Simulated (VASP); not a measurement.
# Mg (a cell with a defect) in VASP: further runs

One crystal, Mg (a cell with a defect), is run at these levels: PBEsol; tasks: single point.

Program: VASP 6.6.1. These are calculated values, not measurements. Logs are shortened: lines on timing, memory, paths and dates and some standing lists are left out, and cuts for length are marked.

## 1. The crystal as given

The cell holds a defect, 7 atoms: a = 6.185 Å, b = 6.185 Å, c = 6.185 Å, α = 107.15°, β = 107.15°, γ = 114.21°.

## 2. Single point, PBEsol

INCAR

```
ALGO = Normal
EDIFF = 1E-6
ENCUT = 520
GGA = PS
ISIF = 2
ISMEAR = -1
LASPH = True
LCHARG = False
LREAL = False
LWAVE = False
NBANDS = 16
NELM = 100
PREC = Accurate
SIGMA = 0.1
```

KPOINTS

```
k-points
0
Gamma
  2 2 2
```

POSCAR

```
Mg
1.0
   -3.6719832600      3.6719832600      3.3588080400
    3.6719832600     -3.6719832600      3.3588080400
    3.6719832600      3.6719832600     -3.3588080400
Mg
7
Direct
   -0.0335103881     -0.0335103881      0.4254101638
    0.0275463685      0.5275463331      0.0550927076
    0.0253574141      0.5291965846      0.5545539987
    0.5275463331      0.0275463685      0.0550927076
    0.5291965846      0.0253574141      0.5545539987
    0.4649430532      0.4649430532     -0.0701138817
    0.4589205518      0.4589205518      0.4254101638
```

Potentials or basis: VASP PAW PBE potentials, release 64 (Mg).

On the command line:

```bash
$ cat potpaw_PBE.64/Mg/POTCAR > POTCAR
$ mpirun -np 1 vasp_std > vasp.out
```

OUTCAR:

```text
EDIFF = 1E-6
   ENCUT = 520
   GGA = PS
   ISIF = 2
   ISMEAR = -1
   LASPH = True
   LREAL = False
   NELM = 100
   PREC = Accurate

 ion  position               nearest neighbor table
   1  0.966  0.966  0.425-   6 3.09   6 3.10   5 3.16   3 3.16   5 3.17   3 3.17   2 3.23   4 3.23
                             7 3.31   7 3.41
   2  0.028  0.528  0.055-   3 3.09   5 3.09   5 3.09   3 3.09   6 3.16   6 3.16   7 3.23   1 3.23
                             4 3.36   4 3.36
   3  0.025  0.529  0.555-   2 3.09   4 3.09   4 3.09   2 3.09   1 3.16   7 3.16   7 3.17   1 3.17
                             6 3.26   5 3.36   5 3.36
   4  0.528  0.028  0.055-   5 3.09   3 3.09   3 3.09   5 3.09   6 3.16   6 3.16   7 3.23   1 3.23
                             2 3.36   2 3.36
   5  0.529  0.025  0.555-   4 3.09   2 3.09   2 3.09   4 3.09   1 3.16   7 3.16   7 3.17   1 3.17
                             6 3.26   3 3.36   3 3.36
   6  0.465  0.465  0.930-   7 3.09   1 3.09   1 3.10   7 3.10   4 3.16   2 3.16   4 3.16   2 3.16
                             5 3.26   3 3.26
   7  0.459  0.459  0.425-   6 3.09   6 3.10   3 3.16   5 3.16   5 3.17   3 3.17   2 3.23   4 3.23
                             1 3.31   1 3.41

  LATTYP: Found a body centered tetragonal cell.
 ALAT       =     7.3439665200
 C/A-ratio  =     0.9147122419

  Lattice vectors:

 A1 = (  -3.6719832600,   3.6719832600,   3.3588080400)
 A2 = (   3.6719832600,  -3.6719832600,   3.3588080400)
 A3 = (   3.6719832600,   3.6719832600,  -3.3588080400)

Analysis of symmetry for initial positions (statically):
=====================================================================
 Subroutine PRICEL returns:
 Original cell was already a primitive cell.

 Routine SETGRP: Setting up the symmetry group for a
 body centered tetragonal supercell.

 Subroutine GETGRP returns: Found  4 space group operations
 (whereof  4 operations were pure point group operations)
 out of a pool of 16 trial point group operations.

The static configuration has the point symmetry C_2v.

Analysis of symmetry for dynamics (positions and initial velocities):
=====================================================================
 Subroutine PRICEL returns:
 Original cell was already a primitive cell.

 Routine SETGRP: Setting up the symmetry group for a
 body centered tetragonal supercell.

 Subroutine GETGRP returns: Found  4 space group operations
 (whereof  4 operations were pure point group operations)
 out of a pool of 16 trial point group operations.

The dynamic configuration has the point symmetry C_2v.

 Subroutine INISYM returns: Found  4 space group operations
 (whereof  4 operations are pure point group operations),
 and found     1 'primitive' translations

----------------------------------------------------------------------------------------

                                     Primitive cell

  volume of cell :     181.1534

  direct lattice vectors                    reciprocal lattice vectors
    -3.671983260  3.671983260  3.358808040     0.000000000  0.136166198  0.148862333
     3.671983260 -3.671983260  3.358808040     0.136166198  0.000000000  0.148862333
     3.671983260  3.671983260 -3.358808040     0.136166198  0.136166198  0.000000000

  length of vectors
     6.184538267  6.184538267  6.184538267     0.201745453  0.201745453  0.192568084

  position of ions in fractional coordinates (direct lattice)
     0.966489612  0.966489612  0.425410164
     0.027546368  0.527546333  0.055092708
     0.025357414  0.529196585  0.554553999
     0.527546333  0.027546368  0.055092708
     0.529196585  0.025357414  0.554553999
     0.464943053  0.464943053  0.929886118
     0.458920552  0.458920552  0.425410164

  ion indices of the primitive-cell ions
   primitive index   ion index
                 1           1
                 2           2
                 3           3
                 4           4
                 5           5
                 6           6
                 7           7

----------------------------------------------------------------------------------------

 KPOINTS: k-points

Automatic generation of k-mesh.
 Grid dimensions read from file:
 generate k-points for:    2    2    2

 Generating k-lattice:

  Cartesian coordinates                     Fractional coordinates (reciprocal lattice)
     0.000000000  0.068083099  0.074431166     0.500000000  0.000000000  0.000000000
     0.068083099  0.000000000  0.074431166     0.000000000  0.500000000  0.000000000
     0.068083099  0.068083099  0.000000000     0.000000000  0.000000000  0.500000000

  Length of vectors
     0.100872726  0.100872726  0.096284042

  Shift w.r.t. Gamma in fractional coordinates (k-lattice)
     0.000000000  0.000000000  0.000000000

 Subroutine IBZKPT returns following result:
 ===========================================

 Found      5 irreducible k-points:

 Following reciprocal coordinates:
            Coordinates               Weight
  0.000000  0.000000  0.000000      1.000000
  0.500000 -0.000000  0.000000      4.000000
  0.500000  0.500000  0.000000      1.000000
  0.000000  0.000000  0.500000      1.000000
  0.500000  0.500000  0.500000      1.000000
   k-points           NKPTS =      5   k-points in BZ     NKDIM =      5   number of bands    NBANDS=     16
   number of dos      NEDOS =    301   number of ions     NIONS =      7
   total plane-waves  NPLWV = 110592
   dimension x,y,z NGX =    48 NGY =   48 NGZ =   48
   dimension x,y,z NGXF=    96 NGYF=   96 NGZF=   96
   ions per type =               7
   NGX,Y,Z   is equivalent  to a cutoff of  12.90, 12.90, 12.90 a.u.
   NGXF,Y,Z  is equivalent  to a cutoff of  25.81, 25.81, 25.81 a.u.
 SYSTEM =  unknown system
   PREC   = accura    normal or accurate (medium, high low for compatibility)
   ISTART =      0    job   : 0-new  1-cont  2-samecut
   ICHARG =      2    charge: 1-file 2-atom 10-const
   ISPIN  =      1    spin polarized calculation?
   LNONCOLLINEAR =      F non collinear calculations
   LSORBIT =      F    spin-orbit coupling
   LASPH  =      T    aspherical Exc in radial PAW
   ENCUT  =  520.0 eV  38.22 Ry    6.18 a.u.  11.50 11.50 11.50*2*pi/ulx,y,z
   NELM   =    100;   NELMIN=  2; NELMDL= -5     # of ELM steps
   EDIFF  = 0.1E-05   stopping-criterion for ELM
   LREAL  =      F    real-space projection
   EDIFFG = 0.1E-04   stopping-criterion for IOM
   NSW    =      0    number of steps for IOM
   IBRION =     -1    ionic relax: 0-MD 1-quasi-New 2-CG
   NFREE  =      0    steps in history (QN), initial steepest desc. (CG)
   ISIF   =      2    stress and relaxation
   ISYM   =      2    0-nonsym 1-usesym 2-fastsym
   POTIM  = 0.5000    time-step for ionic-motion
   TEBEG  =    0.0;   TEEND  =   0.0 temperature during run
   PSTRESS=    0.0 pullay stress
   NELECT =      14.0000    total number of electrons
   NUPDOWN=      -1.0000    fix difference up-down
   EMIN   =  10.00;   EMAX   =-10.00  energy-range for DOS
   EFERMI =   0.00;   METHOD = LEGACY
   ISMEAR =    -1;   SIGMA  =   0.10  broadening in eV -4-tet -1-fermi 0-gaus
   EFERMI_NEDOS =   21; number of points for ismear=-14 and -15
   IALGO  =     38    algorithm
   IMIX   =      4    mixing-type and parameters
     AMIX     =   0.40;   BMIX     =  1.00
     AMIX_MAG =   1.60;   BMIX_MAG =  1.00
  volume/ion in A,a.u.               =      25.88       174.64
  Fermi-wavevector in a.u.,A,eV,Ry     =   0.697325  1.317753  6.616001  0.486262
  Thomas-Fermi vector in A             =   1.780621
   LORBIT       =      0    0 simple, 1 ext, 2 COOP (PROOUT), +10 PAW based schemes
   GGA     = PS    functional components
   LHFCALC =     F    Hartree Fock is set to
   AEXX    =    0.0000 exact exchange contribution
   IVDW    =     0    specifies the selected vdW correction
   LEPSILON=     F    determine dielectric tensor
   LRPA    =     F    only Hartree local field effects (RPA)
 non-spin polarized calculation
  energy-cutoff  :      520.00
  volume of cell :      181.15
 maximum number of plane-waves:      4937
 NGX is ok and might be reduce to    48
   NGX = 23   NGY = 23   NGZ = 23

 number of electron      14.0000000 magnetization

 Free energy of the ion-electron system (eV)
  ---------------------------------------------------
  ext. energy  EPLUGINS =         0.00000000
  ---------------------------------------------------
  free energy    TOTEN  =       -11.54197715 eV

  energy without entropy =      -11.43528618  energy(sigma->0) =      -11.48863167

 E-fermi :   1.8769     XC(G=0):  -8.0955

 val. band max:        1.8710390675   @ k =   0.0000   0.0000   0.0000
 cond. band min:       2.0206674393   @ k =   0.5000  -0.0000   0.0000
 fundamental gap:      0.1496283718
 Fermi energy:         1.8768618099

 k-point     1 :       0.0000    0.0000    0.0000
  band No.  band energies     occupation
      1      -4.5853      2.00000
      2       0.3849      2.00000
      3       0.4076      2.00000
      4       0.6842      1.99999
      5       0.7961      1.99996
      6       0.9356      1.99984
[... 8 lines left out ...]
     15       6.0601      0.00000
     16       6.1623      0.00000

 k-point     2 :       0.5000   -0.0000    0.0000
  band No.  band energies     occupation
      1      -3.2916      2.00000
      2      -2.8849      2.00000
      3      -0.6828      2.00000
      4      -0.5097      2.00000
      5      -0.1170      2.00000
      6       0.2245      2.00000
[... 8 lines left out ...]
     15       5.9340      0.00000
     16       6.2277      0.00000

 k-point     3 :       0.5000    0.5000    0.0000
  band No.  band energies     occupation
      1      -3.4091      2.00000
      2      -3.0162      2.00000
      3      -0.2721      2.00000
      4      -0.1784      2.00000
      5       0.3538      2.00000
      6       0.4475      2.00000
[... 8 lines left out ...]
     15       5.5722      0.00000
     16       5.6190      0.00000

 k-point     4 :       0.0000    0.0000    0.5000
  band No.  band energies     occupation
      1      -3.4224      2.00000
      2      -3.0011      2.00000
      3      -0.2543      2.00000
      4      -0.1611      2.00000
      5       0.3356      2.00000
      6       0.4282      2.00000
[... 8 lines left out ...]
     15       5.7096      0.00000
     16       5.7660      0.00000

 k-point     5 :       0.5000    0.5000    0.5000
  band No.  band energies     occupation
      1      -2.1843      2.00000
      2      -1.9267      2.00000
      3      -1.9062      2.00000
      4      -1.8876      2.00000
      5      -1.3297      2.00000
      6      -0.2693      2.00000
[... 8 lines left out ...]
     15       7.7419      0.00000
     16       7.9099      0.00000

------------------------ aborting loop because EDIFF is reached ----------------------------------------

  FORCE on cell =-STRESS in cart. coord.  units (eV):
  Direction    XX          YY          ZZ          XY          YZ          ZX
  --------------------------------------------------------------------------------------
  -------------------------------------------------------------------------------------
  Total       -1.4040662     -1.4040662     -0.7778234      1.0187599      0.0000000      0.0000000
  in kB      -12.4179986    -12.4179986     -6.8793120      9.0102296      0.0000000      0.0000000
  external PRESSURE =     -10.5717697 kB  Pullay stress =       0.0000000 kB

 VOLUME and BASIS-vectors are now :
 -----------------------------------------------------------------------------
  energy-cutoff  :      520.00
  volume of cell :      181.15
      direct lattice vectors                 reciprocal lattice vectors
    -3.671983260  3.671983260  3.358808040     0.000000000  0.136166198  0.148862333
     3.671983260 -3.671983260  3.358808040     0.136166198  0.000000000  0.148862333
     3.671983260  3.671983260 -3.358808040     0.136166198  0.136166198  0.000000000

 POSITION                                       TOTAL-FORCE (eV/Angst)
 -----------------------------------------------------------------------------------
      1.56210      1.56210      5.06364         0.000113      0.000113      0.001232
      2.03829     -1.63369      1.67940        -0.000380     -0.000380      0.000000
      3.88640      0.18622     -0.00000        -0.002048      0.002590     -0.000000
     -1.63369      2.03829      1.67940        -0.000380     -0.000380      0.000000
      0.18622      3.88640     -0.00000         0.002590     -0.002048     -0.000000
      3.41453      3.41453     -0.00000        -0.000008     -0.000008      0.000000
      1.56210      1.56210      1.65398         0.000113      0.000113     -0.001232
 -----------------------------------------------------------------------------------
    total drift:                                0.000001      0.000001      0.000001

  FREE ENERGIE OF THE ION-ELECTRON SYSTEM (eV)
  ---------------------------------------------------
  free  energy   TOTEN  =       -11.5419771510 eV

  energy  without entropy=      -11.4352861827  energy(sigma->0) =      -11.48863167
```

It took 20 s on 1 thread of Intel Xeon 6975P-C (Granite Rapids), shared host; peak memory 0.29 GiB.

Results:

```
Free energy            : -11.5420 eV
Pressure               : -1.1 GPa
Largest force          : 0.003 eV/Å
Band gap on the k mesh : none (metal or under the smearing width)
```

Forces in eV/Å, atoms in the order of the input:
```
Mg   0.000  0.000  0.001
Mg   0.000  0.000  0.000
Mg  -0.002  0.003  0.000
Mg   0.000  0.000  0.000
Mg   0.003 -0.002  0.000
Mg   0.000  0.000  0.000
Mg   0.000  0.000 -0.001
```

Caveat: the k mesh is coarse (spacing up to 0.63 Å⁻¹), so the values aren't converged; the PAW data sets were made with another functional, which shifts forces and pressure a little.

[end of part 1 of 2]
